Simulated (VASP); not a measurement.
# Li3Au (Fm-3m) in VASP: single point with PBEsol

Aim: the single point of Li3Au with PBEsol.

Everything below comes from runs of VASP 6.6.1. Logs are shortened: lines on timing, memory, paths and dates and some standing lists are left out, and cuts for length are marked.

## 1. The cell of the first run

The structure is cubic, space group Fm-3m (No. 225). Conventional cell: a = 6.218 Å, b = 6.218 Å, c = 6.218 Å, α = 90.00°, β = 90.00°, γ = 90.00°. Within 3.6 Å of Li (site symmetry -43m) lie 10 Li at 2.69 to 3.11 Å and 4 Au at 2.69 Å. Within 3.6 Å of Li (site symmetry m-3m) lie 8 Li at 2.69 Å and 6 Au at 3.11 Å. Within 3.6 Å of Au (site symmetry m-3m) lie 14 Li at 2.69 to 3.11 Å.

## 2. Single point, PBEsol

Input file INCAR:

```
  PREC = Accurate
  ENCUT = 520
  EDIFF = 1E-6
  ISMEAR = 0
  SIGMA = 0.1
  LREAL = False
  LASPH = True
  NELM = 100
  ALGO = Fast
  ISIF = 2
  LWAVE = False
  LCHARG = False
  GGA = PS
  NBANDS = 18
```

Input file KPOINTS:

```
Automatic mesh
0
Gamma
  12 12 12
```

Input file POSCAR:

```
Li3Au
1.0
    0.0000000000      3.1091867022      3.1091867022
    3.1091867022      0.0000000000      3.1091867022
    3.1091867022      3.1091867022      0.0000000000
Li Au
3 1
Direct
    0.2500000000      0.2500000000      0.2500000000
    0.7500000000      0.7500000000      0.7500000000
    0.5000000000      0.5000000000      0.5000000000
    0.0000000000      0.0000000000      0.0000000000
```

Potentials or basis: VASP PAW PBE potentials, release 64 (Li_sv, Au).

The run is started by

```
$ cat potpaw_PBE.64/Li_sv/POTCAR potpaw_PBE.64/Au/POTCAR > POTCAR
$ mpirun -np 1 vasp_std > vasp.out
```

OUTCAR:

```text
PREC = Accurate
   ENCUT = 520
   EDIFF = 1E-6
   ISMEAR = 0
   LREAL = False
   LASPH = True
   NELM = 100
   ISIF = 2
   GGA = PS

 ion  position               nearest neighbor table
   1  0.250  0.250  0.250-   4 2.69   4 2.69   4 2.69   4 2.69
   2  0.750  0.750  0.750-   4 2.69   4 2.69   4 2.69   4 2.69
   3  0.500  0.500  0.500-
   4  0.000  0.000  0.000-   2 2.69   2 2.69   2 2.69   1 2.69   2 2.69   1 2.69   1 2.69   1 2.69

  LATTYP: Found a face centered cubic cell.
 ALAT       =     6.2183734044

  Lattice vectors:

 A1 = (   0.0000000000,   3.1091867022,   3.1091867022)
 A2 = (   3.1091867022,   0.0000000000,   3.1091867022)
 A3 = (   3.1091867022,   3.1091867022,   0.0000000000)

Analysis of symmetry for initial positions (statically):
=====================================================================
 Subroutine PRICEL returns:
 Original cell was already a primitive cell.

 Routine SETGRP: Setting up the symmetry group for a
 face centered cubic supercell.

 Subroutine GETGRP returns: Found 48 space group operations
 (whereof 48 operations were pure point group operations)
 out of a pool of 48 trial point group operations.

The static configuration has the point symmetry O_h .

Analysis of symmetry for dynamics (positions and initial velocities):
=====================================================================
 Subroutine PRICEL returns:
 Original cell was already a primitive cell.

 Routine SETGRP: Setting up the symmetry group for a
 face centered cubic supercell.

 Subroutine GETGRP returns: Found 48 space group operations
 (whereof 48 operations were pure point group operations)
 out of a pool of 48 trial point group operations.

The dynamic configuration has the point symmetry O_h .

 Subroutine INISYM returns: Found 48 space group operations
 (whereof 48 operations are pure point group operations),
 and found     1 'primitive' translations

----------------------------------------------------------------------------------------

                                     Primitive cell

  volume of cell :      60.1133

  direct lattice vectors                    reciprocal lattice vectors
     0.000000000  3.109186702  3.109186702    -0.160813759  0.160813759  0.160813759
     3.109186702  0.000000000  3.109186702     0.160813759 -0.160813759  0.160813759
     3.109186702  3.109186702  0.000000000     0.160813759  0.160813759 -0.160813759

[... 83 lines left out ...]
   LSORBIT =      F    spin-orbit coupling
   LASPH  =      T    aspherical Exc in radial PAW
   ENCUT  =  520.0 eV  38.22 Ry    6.18 a.u.   8.18  8.18  8.18*2*pi/ulx,y,z
   NELM   =    100;   NELMIN=  2; NELMDL= -5     # of ELM steps
   EDIFF  = 0.1E-05   stopping-criterion for ELM
   LREAL  =      F    real-space projection
   EDIFFG = 0.1E-04   stopping-criterion for IOM
   NSW    =      0    number of steps for IOM
   IBRION =     -1    ionic relax: 0-MD 1-quasi-New 2-CG
   NFREE  =      0    steps in history (QN), initial steepest desc. (CG)
   ISIF   =      2    stress and relaxation
   ISYM   =      2    0-nonsym 1-usesym 2-fastsym
   POTIM  = 0.5000    time-step for ionic-motion
   TEBEG  =    0.0;   TEEND  =   0.0 temperature during run
   PSTRESS=    0.0 pullay stress
   NELECT =      20.0000    total number of electrons
   NUPDOWN=      -1.0000    fix difference up-down
   EMIN   =  10.00;   EMAX   =-10.00  energy-range for DOS
   EFERMI =   0.00;   METHOD = LEGACY
   ISMEAR =     0;   SIGMA  =   0.10  broadening in eV -4-tet -1-fermi 0-gaus
   EFERMI_NEDOS =   21; number of points for ismear=-14 and -15
   IALGO  =     68    algorithm
   IMIX   =      4    mixing-type and parameters
     AMIX     =   0.40;   BMIX     =  1.00
     AMIX_MAG =   1.60;   BMIX_MAG =  1.00
  volume/ion in A,a.u.               =      15.03       101.42
  Fermi-wavevector in a.u.,A,eV,Ry     =   1.134387  2.143681 17.508447  1.286835
  Thomas-Fermi vector in A             =   2.271091
   LORBIT       =      0    0 simple, 1 ext, 2 COOP (PROOUT), +10 PAW based schemes
   GGA     = PS    functional components
   LHFCALC =     F    Hartree Fock is set to
   AEXX    =    0.0000 exact exchange contribution
   IVDW    =     0    specifies the selected vdW correction
   LEPSILON=     F    determine dielectric tensor
   LRPA    =     F    only Hartree local field effects (RPA)
 non-spin polarized calculation
 RMM-DIIS sequential band-by-band and
 Gauss-broadening in eV      SIGMA  =   0.10
  energy-cutoff  :      520.00
  volume of cell :       60.11
 maximum number of plane-waves:      1639
 NGX is ok and might be reduce to    36
   NGX = 17   NGY = 17   NGZ = 17

 number of electron      20.0000023 magnetization

 Free energy of the ion-electron system (eV)
  ---------------------------------------------------
  ext. energy  EPLUGINS =         0.00000000
  ---------------------------------------------------
  free energy    TOTEN  =       -11.30144986 eV

  energy without entropy =      -11.29523844  energy(sigma->0) =      -11.29834415

 E-fermi :   3.8044     XC(G=0):  -9.3427

 val. band max:        3.7905426095   @ k =   0.4167   0.3333   0.0833
 cond. band min:       3.8063392942   @ k =   0.5000   0.5000   0.0000
 fundamental gap:      0.0157966847
 Fermi energy:         3.8044175746

 k-point     1 :       0.0000    0.0000    0.0000
  band No.  band energies     occupation
      1     -41.9008      2.00000
      2     -41.3243      2.00000
      3     -41.3087      2.00000
      4      -2.3079      2.00000
      5      -0.7899      2.00000
      6      -0.7899      2.00000
[... 481 lines left out ...]
      5      -0.7489      2.00000
      6      -0.6535      2.00000
[... 10 lines left out ...]
     17      13.4448      0.00000
     18      14.2701      0.00000

 [... further k-points ...]
[... 5 lines left out ...]
  --------------------------------------------------------------------------------------
  -------------------------------------------------------------------------------------
  Total       -0.0534348     -0.0534348     -0.0534348     -0.0000000      0.0000000      0.0000000
  in kB       -1.4241796     -1.4241796     -1.4241796     -0.0000000      0.0000000      0.0000000
  external PRESSURE =      -1.4241796 kB  Pullay stress =       0.0000000 kB

 VOLUME and BASIS-vectors are now :
 -----------------------------------------------------------------------------
  energy-cutoff  :      520.00
  volume of cell :       60.11
      direct lattice vectors                 reciprocal lattice vectors
     0.000000000  3.109186702  3.109186702    -0.160813759  0.160813759  0.160813759
     3.109186702  0.000000000  3.109186702     0.160813759 -0.160813759  0.160813759
     3.109186702  3.109186702  0.000000000     0.160813759  0.160813759 -0.160813759

 POSITION                                       TOTAL-FORCE (eV/Angst)
 -----------------------------------------------------------------------------------
      1.55459      1.55459      1.55459         0.000000      0.000000      0.000000
      4.66378      4.66378      4.66378        -0.000000     -0.000000     -0.000000
      3.10919      3.10919      3.10919         0.000000     -0.000000      0.000000
      0.00000      0.00000      0.00000         0.000000     -0.000000      0.000000
 -----------------------------------------------------------------------------------
    total drift:                               -0.000000      0.000000      0.000000

  FREE ENERGIE OF THE ION-ELECTRON SYSTEM (eV)
  ---------------------------------------------------
  free  energy   TOTEN  =       -11.3014498564 eV

  energy  without entropy=      -11.2952384393  energy(sigma->0) =      -11.29834415
```

Run time: 2.3 min. Hardware: 1 thread of Intel Xeon 8259CL, shared host; peak memory 0.25 GiB.

What came out:

* Free energy: -11.3014 eV
* Band gap on the k mesh: zero (bands 10 and 11 overlap by 4.71 eV)

Levels at points of the mesh, in eV from the Fermi level:
```
           k point  band 8  band 9  band 10  band 11  band 12  band 13
(0.00, 0.00, 0.00)   -4.20   -4.20     4.04     4.04     4.04     5.97
(0.50, 0.00, 0.00)   -4.09   -3.66    -2.15     3.03     3.03     4.59
(0.50, 0.50, 0.00)   -4.04   -3.19    -1.40     0.00     0.00     4.02
```

Caveat: the cutoff is under 1.25 times the usual one of these potentials, so pressure, stress and relaxed cells hold a basis-set (Pulay) error; the PAW data sets were made with another functional, which shifts forces and pressure a little; spin-orbit coupling is left out, which moves the levels of the heavy elements.
